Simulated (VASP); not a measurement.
Ba2LuSbO6, 10 atoms in the cell. Symmetry: Fm-3m, No. 225, cubic system. Conventional cell: a = 8.427 Å, b = 8.427 Å, c = 8.427 Å, α = 90.00°, β = 90.00°, γ = 90.00°. Around Lu (site symmetry m-3m) lie 6 O at 2.19 Å. Ba (site symmetry -43m) has 12 O at 2.98 Å as nearest neighbours. Around Sb (site symmetry m-3m) lie 6 O at 2.02 Å. Around O (site symmetry 4mm) lie 1 Sb at 2.02 Å and 1 Lu at 2.19 Å. The cell comes from a database or a generator and needn't be the stable form of this composition.

- Program: VASP 6.6.1
- Task: single point
- Functional: PBE
- Potentials or basis: VASP PAW PBE potentials, release 64 (Lu_3, Ba_sv, Sb, O), 4f in core
- Cutoff: 520 eV
- k mesh: 6 × 6 × 6
- Occupations: gaussian, width 0.02 eV
- Spin: no spin polarisation
- Further INCAR settings: ALGO = Normal; EDIFF = 1e-06

Potentials or basis: VASP PAW PBE potentials, release 64 (Lu_3, Ba_sv, Sb, O), 4f in core.

Command:

```console
$ cat potpaw_PBE.64/Lu_3/POTCAR potpaw_PBE.64/Ba_sv/POTCAR potpaw_PBE.64/Sb/POTCAR potpaw_PBE.64/O/POTCAR > POTCAR
$ mpirun -np 1 vasp_std > vasp.out
```

Hardware: 1 thread of AMD EPYC 7R43 64-Core Processor (Zen 3) (shared host).

Question: Estimate the wall time of this run.

Answer: Run time: 4.2 min on 1 thread of AMD EPYC 7R43 64-Core Processor (Zen 3), with other jobs on the host, peak memory 0.34 GiB. Counts: scf iterations 14, k points 16.
